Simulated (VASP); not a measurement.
# LuSb (Fm-3m) in VASP: a series of runs, part 2 of 2

VASP 6.6.1.

## Step 4: Single point, PBEsol

This run uses another cell than the first one, of 26.21 Å³/atom.

Input file INCAR:

```
SYSTEM = LuSb
PREC     = Accurate       ! precision mode
ENCUT    = 520            ! plane-wave cutoff, eV
EDIFF    = 1E-7           ! SCF threshold, eV
ISMEAR   = -1             ! smearing method
SIGMA    = 0.1            ! smearing width, eV
LREAL    = .FALSE.        ! projectors in reciprocal space
LASPH    = .TRUE.         ! aspherical terms in the spheres
NELM     = 60             ! most SCF steps
ALGO     = Normal         ! electronic algorithm
ISIF     = 2              ! what is computed and relaxed
LWAVE    = .FALSE.        ! write WAVECAR
LCHARG   = .FALSE.        ! write CHGCAR
GGA      = PS             ! functional
NBANDS   = 22             ! bands
```

Input file KPOINTS:

```
regular mesh
0
G
  14 14 14
  0 0 0
```

Input file POSCAR:

```
LuSb
1.0
    0.0000000000      2.9702619816      2.9702619816
    2.9702619816      0.0000000000      2.9702619816
    2.9702619816      2.9702619816      0.0000000000
Lu Sb
1 1
Direct
    0.0000000000      0.0000000000      0.0000000000
    0.5000000000      0.5000000000      0.5000000000
```

Run with:

```bash
cat potpaw_PBE.64/Lu/POTCAR potpaw_PBE.64/Sb/POTCAR > POTCAR
mpirun -np 1 vasp_std > vasp.out
```

It took 2.5 min on 1 thread of Intel Xeon 8259CL, shared host; peak memory 0.28 GiB.

It converged, with:

* Free energy: -11.5426 eV
* Pressure: 2.2 GPa
* Band gap on the k mesh: zero (bands 15 and 16 overlap by 1.70 eV)

Levels at points of the mesh, in eV from the Fermi level:
| k point | band 11 | band 12 | band 13 | band 14 | band 15 | band 16 | band 17 | band 18 | band 19 | band 20 |
| --- | --- | --- | --- | --- | --- | --- | --- | --- | --- | --- |
| (0.00, 0.00, 0.00) | -5.05 | -5.05 | 1.03 | 1.03 | 1.03 | 1.17 | 1.17 | 1.17 | 2.02 | 2.02 |
| (0.50, 0.00, 0.00) | -5.06 | -5.05 | -5.04 | -1.94 | -1.94 | 3.30 | 3.40 | 3.40 | 3.53 | 6.24 |
| (0.50, 0.50, 0.00) | -5.07 | -5.06 | -3.45 | -0.84 | -0.84 | -0.67 | 1.93 | 3.05 | 4.26 | 4.26 |

Caveat: the PAW data sets were made with another functional, which shifts forces and pressure a little; spin-orbit coupling is left out, which moves the levels of the heavy elements.

## Step 5: Single point, PBEsol

This run uses another cell than the first one, of 26.57 Å³/atom.

Input file INCAR:

```
SYSTEM = LuSb
  PREC = Accurate
  ENCUT = 520
  EDIFF = 1E-6
  ISMEAR = -1
  SIGMA = 0.1
  LREAL = .FALSE.
  LASPH = .TRUE.
  NELM = 60
  ALGO = Normal
  ISIF = 2
  LWAVE = .FALSE.
  LCHARG = .TRUE.
  GGA = PS
  LELF = .TRUE.
  LVHAR = .TRUE.
  NBANDS = 22
```

Input file KPOINTS:

```
Automatic mesh
0
G
  14 14 14
  0 0 0
```

Input file POSCAR:

```
LuSb
1.0
    0.0000000000      2.9839942658      2.9839942658
    2.9839942658      0.0000000000      2.9839942658
    2.9839942658      2.9839942658      0.0000000000
Lu Sb
1 1
Direct
    0.0000000000      0.0000000000      0.0000000000
    0.5000000000      0.5000000000      0.5000000000
```

Potentials or basis: VASP PAW PBE potentials, release 64 (Lu, Sb).

Run with:

```bash
cat potpaw_PBE.64/Lu/POTCAR potpaw_PBE.64/Sb/POTCAR > POTCAR
mpirun -np 1 vasp_std > vasp.out
```

OUTCAR:

```text
SYSTEM = LuSb
   PREC = Accurate
   ENCUT = 520
   EDIFF = 1E-6
   ISMEAR = -1
   LREAL = .FALSE.
   LASPH = .TRUE.
   NELM = 60
   ISIF = 2
   GGA = PS

 ion  position               nearest neighbor table
   1  0.000  0.000  0.000-   2 2.98   2 2.98   2 2.98   2 2.98   2 2.98   2 2.98
   2  0.500  0.500  0.500-   1 2.98   1 2.98   1 2.98   1 2.98   1 2.98   1 2.98

  LATTYP: Found a face centered cubic cell.
 ALAT       =     5.9679885316

  Lattice vectors:

[... 784 lines left out ...]
 [... further k-points ...]

------------------------ aborting loop because EDIFF is reached ----------------------------------------

  FORCE on cell =-STRESS in cart. coord.  units (eV):
  Direction    XX          YY          ZZ          XY          YZ          ZX
  --------------------------------------------------------------------------------------
  -------------------------------------------------------------------------------------
  Total        0.4028674      0.4028674      0.4028674      0.0000000      0.0000000     -0.0000000
  in kB       12.1464323     12.1464323     12.1464323      0.0000000      0.0000000     -0.0000000
  external PRESSURE =      12.1464323 kB  Pullay stress =       0.0000000 kB

 VOLUME and BASIS-vectors are now :
 -----------------------------------------------------------------------------
  energy-cutoff  :      520.00
  volume of cell :       53.14
      direct lattice vectors                 reciprocal lattice vectors
     0.000000000  2.983994266  2.983994266    -0.167560644  0.167560644  0.167560644
     2.983994266  0.000000000  2.983994266     0.167560644 -0.167560644  0.167560644
     2.983994266  2.983994266  0.000000000     0.167560644  0.167560644 -0.167560644

 POSITION                                       TOTAL-FORCE (eV/Angst)
 -----------------------------------------------------------------------------------
      0.00000      0.00000      0.00000        -0.000000     -0.000000     -0.000000
      2.98399      2.98399      2.98399         0.000000      0.000000      0.000000
 -----------------------------------------------------------------------------------
    total drift:                                0.000000     -0.000000     -0.000000

  FREE ENERGIE OF THE ION-ELECTRON SYSTEM (eV)
  ---------------------------------------------------
  free  energy   TOTEN  =       -11.5507679645 eV

  energy  without entropy=      -11.5397447432  energy(sigma->0) =      -11.54525635
```

Run time: 2.6 min. Hardware: 1 thread of Intel Xeon 8259CL, shared host; peak memory 0.28 GiB.

What came out:

```yaml
Free_energy: -11.5508 eV
Pressure: 1.2 GPa
Band_gap_on_the_k_mesh: zero (bands 15 and 16 overlap by 1.63 eV)
```

Caveat: the PAW data sets were made with another functional, which shifts forces and pressure a little; spin-orbit coupling is left out, which moves the levels of the heavy elements.

## Step 6: Summary

| cell | gap on the mesh (eV) | pressure (GPa) |
| --- | --- | --- |
| a = 4.119 Å, angles 60.0°, 2 atoms | none | 7.2 |
| a = 4.165 Å, angles 60.0°, 2 atoms | none | 4.3 |
| a = 4.201 Å, angles 60.0°, 2 atoms | none | 2.2 |
| a = 4.220 Å, angles 60.0°, 2 atoms | none | 1.2 |

Alike in all rows: task single point; level PBEsol; potentials or basis VASP PAW PBE potentials, release 64 (Lu, Sb); no spin polarisation; k mesh 14 × 14 × 14; cutoff (eV) 520; smearing fermi-dirac 0.1 eV.

Caveats: the PAW data sets were made with another functional, which shifts forces and pressure a little; spin-orbit coupling is left out, which moves the levels of the heavy elements; the cell stands under pressure (at least some runs).

Absolute energies hang on the potentials; compare differences alone.
